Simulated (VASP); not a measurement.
# GaIr (Pm-3m) in VASP: electric field gradients with PBEsol

Aim: the electric field gradients of GaIr with PBEsol.

Everything below comes from runs of VASP 6.6.1. Logs are shortened: lines on timing, memory, paths and dates and some standing lists are left out, and cuts for length are marked.

## (1) The cell of the first run

The structure is cubic, space group Pm-3m (No. 221). The conventional cell has a = 3.004 Å, b = 3.004 Å, c = 3.004 Å, α = 90.00°, β = 90.00°, γ = 90.00°. Ga (site symmetry m-3m) has 8 Ir at 2.60 Å and 6 Ga at 3.00 Å within 3.4 Å. Within 3.4 Å of Ir (site symmetry m-3m) lie 8 Ga at 2.60 Å and 6 Ir at 3.00 Å.

## (2) Electric field gradients, PBEsol

Input file INCAR:

```
SYSTEM = GaIr
PREC     = Accurate       ! precision mode
ENCUT    = 520            ! plane-wave cutoff, eV
EDIFF    = 1E-8           ! SCF threshold, eV
ISMEAR   = -1             ! smearing method
SIGMA    = 0.05           ! smearing width, eV
LREAL    = .FALSE.        ! projectors in reciprocal space
LASPH    = .TRUE.         ! aspherical terms in the spheres
NELM     = 80             ! most SCF steps
ALGO     = Normal         ! electronic algorithm
ISIF     = 2              ! what is computed and relaxed
LWAVE    = .FALSE.        ! write WAVECAR
LCHARG   = .FALSE.        ! write CHGCAR
GGA      = PS             ! functional
LEFG     = .TRUE.       
NBANDS   = 18             ! bands
```

Input file KPOINTS:

```
Automatic mesh
0
G
  10 10 10
  0 0 0
```

Input file POSCAR:

```
GaIr
1.0
    3.0040000000      0.0000000000      0.0000000000
    0.0000000000      3.0040000000      0.0000000000
    0.0000000000      0.0000000000      3.0040000000
Ga Ir
1 1
Direct
    0.0000000000      0.0000000000      0.0000000000
    0.5000000000      0.5000000000      0.5000000000
```

Potentials or basis: VASP PAW PBE potentials, release 64 (Ga_d, Ir).

Started as:

```bash
> cat potpaw_PBE.64/Ga_d/POTCAR potpaw_PBE.64/Ir/POTCAR > POTCAR
> mpirun -np 1 vasp_std > vasp.out
```

OUTCAR:

```text
SYSTEM = GaIr
   PREC = Accurate
   ENCUT = 520
   EDIFF = 1E-8
   ISMEAR = -1
   LREAL = .FALSE.
   LASPH = .TRUE.
   NELM = 80
   ISIF = 2
   GGA = PS

 ion  position               nearest neighbor table
   1  0.000  0.000  0.000-   2 2.60   2 2.60   2 2.60   2 2.60   2 2.60   2 2.60   2 2.60   2 2.60

   2  0.500  0.500  0.500-   1 2.60   1 2.60   1 2.60   1 2.60   1 2.60   1 2.60   1 2.60   1 2.60

  LATTYP: Found a simple cubic cell.
 ALAT       =     3.0040000000

  Lattice vectors:

 A1 = (   3.0040000000,   0.0000000000,   0.0000000000)
 A2 = (   0.0000000000,   3.0040000000,   0.0000000000)
 A3 = (   0.0000000000,   0.0000000000,   3.0040000000)

Analysis of symmetry for initial positions (statically):
=====================================================================
 Subroutine PRICEL returns:
 Original cell was already a primitive cell.

 Routine SETGRP: Setting up the symmetry group for a
 simple cubic supercell.

 Subroutine GETGRP returns: Found 48 space group operations
 (whereof 48 operations were pure point group operations)
 out of a pool of 48 trial point group operations.

The static configuration has the point symmetry O_h .

Analysis of symmetry for dynamics (positions and initial velocities):
=====================================================================
 Subroutine PRICEL returns:
 Original cell was already a primitive cell.

 Routine SETGRP: Setting up the symmetry group for a
 simple cubic supercell.

 Subroutine GETGRP returns: Found 48 space group operations
 (whereof 48 operations were pure point group operations)
 out of a pool of 48 trial point group operations.

The dynamic configuration has the point symmetry O_h .

 Subroutine INISYM returns: Found 48 space group operations
 (whereof 48 operations are pure point group operations),
 and found     1 'primitive' translations

----------------------------------------------------------------------------------------

                                     Primitive cell

  volume of cell :      27.1081

  direct lattice vectors                    reciprocal lattice vectors
     3.004000000  0.000000000  0.000000000     0.332889481  0.000000000  0.000000000
     0.000000000  3.004000000  0.000000000     0.000000000  0.332889481  0.000000000
     0.000000000  0.000000000  3.004000000     0.000000000  0.000000000  0.332889481

  length of vectors
     3.004000000  3.004000000  3.004000000     0.332889481  0.332889481  0.332889481

  position of ions in fractional coordinates (direct lattice)
     0.000000000  0.000000000  0.000000000
     0.500000000  0.500000000  0.500000000

  ion indices of the primitive-cell ions
   primitive index   ion index
                 1           1
                 2           2

----------------------------------------------------------------------------------------

 KPOINTS: Automatic mesh

Automatic generation of k-mesh.
 Grid dimensions read from file:
 generate k-points for:   10   10   10

 Generating k-lattice:

  Cartesian coordinates                     Fractional coordinates (reciprocal lattice)
     0.033288948  0.000000000  0.000000000     0.100000000  0.000000000  0.000000000
     0.000000000  0.033288948  0.000000000     0.000000000  0.100000000  0.000000000
     0.000000000  0.000000000  0.033288948     0.000000000  0.000000000  0.100000000

  Length of vectors
     0.033288948  0.033288948  0.033288948

  Shift w.r.t. Gamma in fractional coordinates (k-lattice)
     0.000000000  0.000000000  0.000000000

 Subroutine IBZKPT returns following result:
 ===========================================

 Found     56 irreducible k-points:

 Following reciprocal coordinates:
            Coordinates               Weight
  0.000000  0.000000  0.000000      1.000000
  0.100000  0.000000  0.000000      6.000000
  0.200000  0.000000  0.000000      6.000000
  0.300000  0.000000  0.000000      6.000000
  0.400000  0.000000  0.000000      6.000000
  0.500000  0.000000  0.000000      3.000000
[... 16 lines left out ...]
  0.200000  0.100000  0.100000     24.000000
  0.300000  0.100000  0.100000     24.000000
 [... further k-points ...]
   k-points           NKPTS =     56   k-points in BZ     NKDIM =     56   number of bands    NBANDS=     18
   number of dos      NEDOS =    301   number of ions     NIONS =      2
   total plane-waves  NPLWV =  13824
   dimension x,y,z NGX =    24 NGY =   24 NGZ =   24
   dimension x,y,z NGXF=    48 NGYF=   48 NGZF=   48
   ions per type =               1   1
   NGX,Y,Z   is equivalent  to a cutoff of  13.28, 13.28, 13.28 a.u.
   NGXF,Y,Z  is equivalent  to a cutoff of  26.56, 26.56, 26.56 a.u.
 SYSTEM =  GaIr
   PREC   = accura    normal or accurate (medium, high low for compatibility)
   ISTART =      0    job   : 0-new  1-cont  2-samecut
   ICHARG =      2    charge: 1-file 2-atom 10-const
   ISPIN  =      1    spin polarized calculation?
   LNONCOLLINEAR =      F non collinear calculations
   LSORBIT =      F    spin-orbit coupling
   LASPH  =      T    aspherical Exc in radial PAW
   ENCUT  =  520.0 eV  38.22 Ry    6.18 a.u.   5.59  5.59  5.59*2*pi/ulx,y,z
   NELM   =     80;   NELMIN=  2; NELMDL= -5     # of ELM steps
   EDIFF  = 0.1E-07   stopping-criterion for ELM
   LREAL  =      F    real-space projection
   EDIFFG = 0.1E-06   stopping-criterion for IOM
   NSW    =      0    number of steps for IOM
   IBRION =     -1    ionic relax: 0-MD 1-quasi-New 2-CG
   NFREE  =      0    steps in history (QN), initial steepest desc. (CG)
   ISIF   =      2    stress and relaxation
   ISYM   =      2    0-nonsym 1-usesym 2-fastsym
   POTIM  = 0.5000    time-step for ionic-motion
   TEBEG  =    0.0;   TEEND  =   0.0 temperature during run
   PSTRESS=    0.0 pullay stress
   NELECT =      22.0000    total number of electrons
   NUPDOWN=      -1.0000    fix difference up-down
   EMIN   =  10.00;   EMAX   =-10.00  energy-range for DOS
   EFERMI =   0.00;   METHOD = LEGACY
   ISMEAR =    -1;   SIGMA  =   0.05  broadening in eV -4-tet -1-fermi 0-gaus
   EFERMI_NEDOS =   21; number of points for ismear=-14 and -15
   IALGO  =     38    algorithm
   IMIX   =      4    mixing-type and parameters
     AMIX     =   0.40;   BMIX     =  1.00
     AMIX_MAG =   1.60;   BMIX_MAG =  1.00
  volume/ion in A,a.u.               =      13.55        91.47
  Fermi-wavevector in a.u.,A,eV,Ry     =   1.527035  2.885679 31.726574  2.331837
  Thomas-Fermi vector in A             =   2.634987
   LORBIT       =      0    0 simple, 1 ext, 2 COOP (PROOUT), +10 PAW based schemes
   GGA     = PS    functional components
   LHFCALC =     F    Hartree Fock is set to
   AEXX    =    0.0000 exact exchange contribution
   IVDW    =     0    specifies the selected vdW correction
   LEPSILON=     F    determine dielectric tensor
   LRPA    =     F    only Hartree local field effects (RPA)
 non-spin polarized calculation
  energy-cutoff  :      520.00
  volume of cell :       27.11
 maximum number of plane-waves:       740
 NGX is ok and might be reduce to    24
   NGX = 11   NGY = 11   NGZ = 11

 number of electron      22.0000007 magnetization

 Free energy of the ion-electron system (eV)
  ---------------------------------------------------
  ext. energy  EPLUGINS =         0.00000000
  ---------------------------------------------------
  free energy    TOTEN  =       -13.98583374 eV

  energy without entropy =      -13.98005749  energy(sigma->0) =      -13.98294561

 E-fermi :  10.0543     XC(G=0): -13.6571

 val. band max:        9.9953384716   @ k =   0.5000   0.4000   0.0000
 cond. band min:      10.0588947536   @ k =   0.5000   0.3000   0.3000
 fundamental gap:      0.0635562820
 Fermi energy:        10.0542598918

 k-point     1 :       0.0000    0.0000    0.0000
  band No.  band energies     occupation
      1      -5.5678      2.00000
      2      -5.5678      2.00000
      3      -5.2979      2.00000
      4      -5.2979      2.00000
      5      -5.2979      2.00000
      6      -3.0599      2.00000
[... 10 lines left out ...]
     17      22.6650      0.00000
     18      28.2215      0.00000

 k-point     2 :       0.1000    0.0000    0.0000
  band No.  band energies     occupation
      1      -5.5608      2.00000
      2      -5.5433      2.00000
      3      -5.3029      2.00000
      4      -5.3029      2.00000
      5      -5.2947      2.00000
      6      -2.8576      2.00000
[... 10 lines left out ...]
     17      23.4113      0.00000
     18      28.3124      0.00000
[... 442 lines left out ...]
 k-point    24 :       0.3000    0.1000    0.1000
  band No.  band energies     occupation
      1      -5.4881      2.00000
      2      -5.3824      2.00000
      3      -5.3631      2.00000
      4      -5.3439      2.00000
      5      -5.2959      2.00000
      6      -0.9442      2.00000
[... 10 lines left out ...]
     17      23.7707      0.00000
     18      25.7837      0.00000

 [... further k-points ...]
[... 5 lines left out ...]
  --------------------------------------------------------------------------------------
  -------------------------------------------------------------------------------------
  Total        0.7585791      0.7585791      0.7585791      0.0000000     -0.0000000     -0.0000000
  in kB       44.8344296     44.8344296     44.8344296      0.0000000     -0.0000000     -0.0000000
  external PRESSURE =      44.8344296 kB  Pullay stress =       0.0000000 kB

 VOLUME and BASIS-vectors are now :
 -----------------------------------------------------------------------------
  energy-cutoff  :      520.00
  volume of cell :       27.11
      direct lattice vectors                 reciprocal lattice vectors
     3.004000000  0.000000000  0.000000000     0.332889481  0.000000000  0.000000000
     0.000000000  3.004000000  0.000000000     0.000000000  0.332889481  0.000000000
     0.000000000  0.000000000  3.004000000     0.000000000  0.000000000  0.332889481

 POSITION                                       TOTAL-FORCE (eV/Angst)
 -----------------------------------------------------------------------------------
      0.00000      0.00000      0.00000         0.000000      0.000000      0.000000
      1.50200      1.50200      1.50200         0.000000      0.000000      0.000000
 -----------------------------------------------------------------------------------
    total drift:                                0.000000      0.000000     -0.000000

  FREE ENERGIE OF THE ION-ELECTRON SYSTEM (eV)
  ---------------------------------------------------
  free  energy   TOTEN  =       -13.9858337376 eV

  energy  without entropy=      -13.9800574853  energy(sigma->0) =      -13.98294561

 Electric field gradients (V/A^2)
---------------------------------------------------------------------
 ion       V_xx      V_yy      V_zz      V_xy      V_xz      V_yz
---------------------------------------------------------------------
   1       0.000     0.000     0.000    -0.000     0.000     0.000
   2      -0.000     0.000     0.000     0.000     0.000    -0.000
---------------------------------------------------------------------

 Electric field gradients after diagonalization (V/A^2)
 (convention: |V_zz| > |V_xx| > |V_yy|)
----------------------------------------------------------------------
 ion       V_xx      V_yy      V_zz     asymmetry (V_yy - V_xx)/ V_zz
----------------------------------------------------------------------
   1       0.000     0.000     0.000      -0.566
   2      -0.000     0.000     0.000       0.206
----------------------------------------------------------------------

           NMR quadrupolar parameters

 Cq : quadrupolar parameter    Cq=e*Q*V_zz/h
 eta: asymmetry parameters     (V_yy - V_xx)/ V_zz
 Q  : nuclear electric quadrupole moment in mb (millibarn)
----------------------------------------------------------------------
 ion       Cq(MHz)       eta       Q (mb)
----------------------------------------------------------------------
   1       0.000      -0.566       1.000
   2       0.000       0.206       1.000
----------------------------------------------------------------------
```

Wall time 15 s (1 thread of Intel Xeon 8481C, shared host); peak memory 0.16 GiB.

What came out:

```
Free energy                             : -13.9858 eV
Pressure                                : 4.5 GPa
Band gap on the k mesh                  : zero (bands 11 and 12 overlap by 0.68 eV)
Largest electric field gradient by atom : under 0.05 V/Å² on every atom
```

Levels at points of the mesh, in eV from the Fermi level:
| k point | band 9 | band 10 | band 11 | band 12 | band 13 | band 14 |
| --- | --- | --- | --- | --- | --- | --- |
| (0.00, 0.00, 0.00) | -1.51 | -1.51 | -1.51 | 3.78 | 3.78 | 3.78 |
| (0.50, 0.00, 0.00) | -3.74 | -3.74 | -1.47 | 0.22 | 8.70 | 11.02 |
| (0.50, 0.50, 0.00) | -3.57 | -2.71 | -2.71 | -0.22 | 2.86 | 3.56 |
| (0.50, 0.50, 0.50) | -1.71 | -0.11 | -0.11 | 3.43 | 3.43 | 3.43 |

Caveat: the cell stands under pressure; the PAW data sets were made with another functional, which shifts forces and pressure a little; spin-orbit coupling is left out, which moves the levels of the heavy elements.

The gap in the log of VASP goes by the Fermi energy; the results here count the filled bands.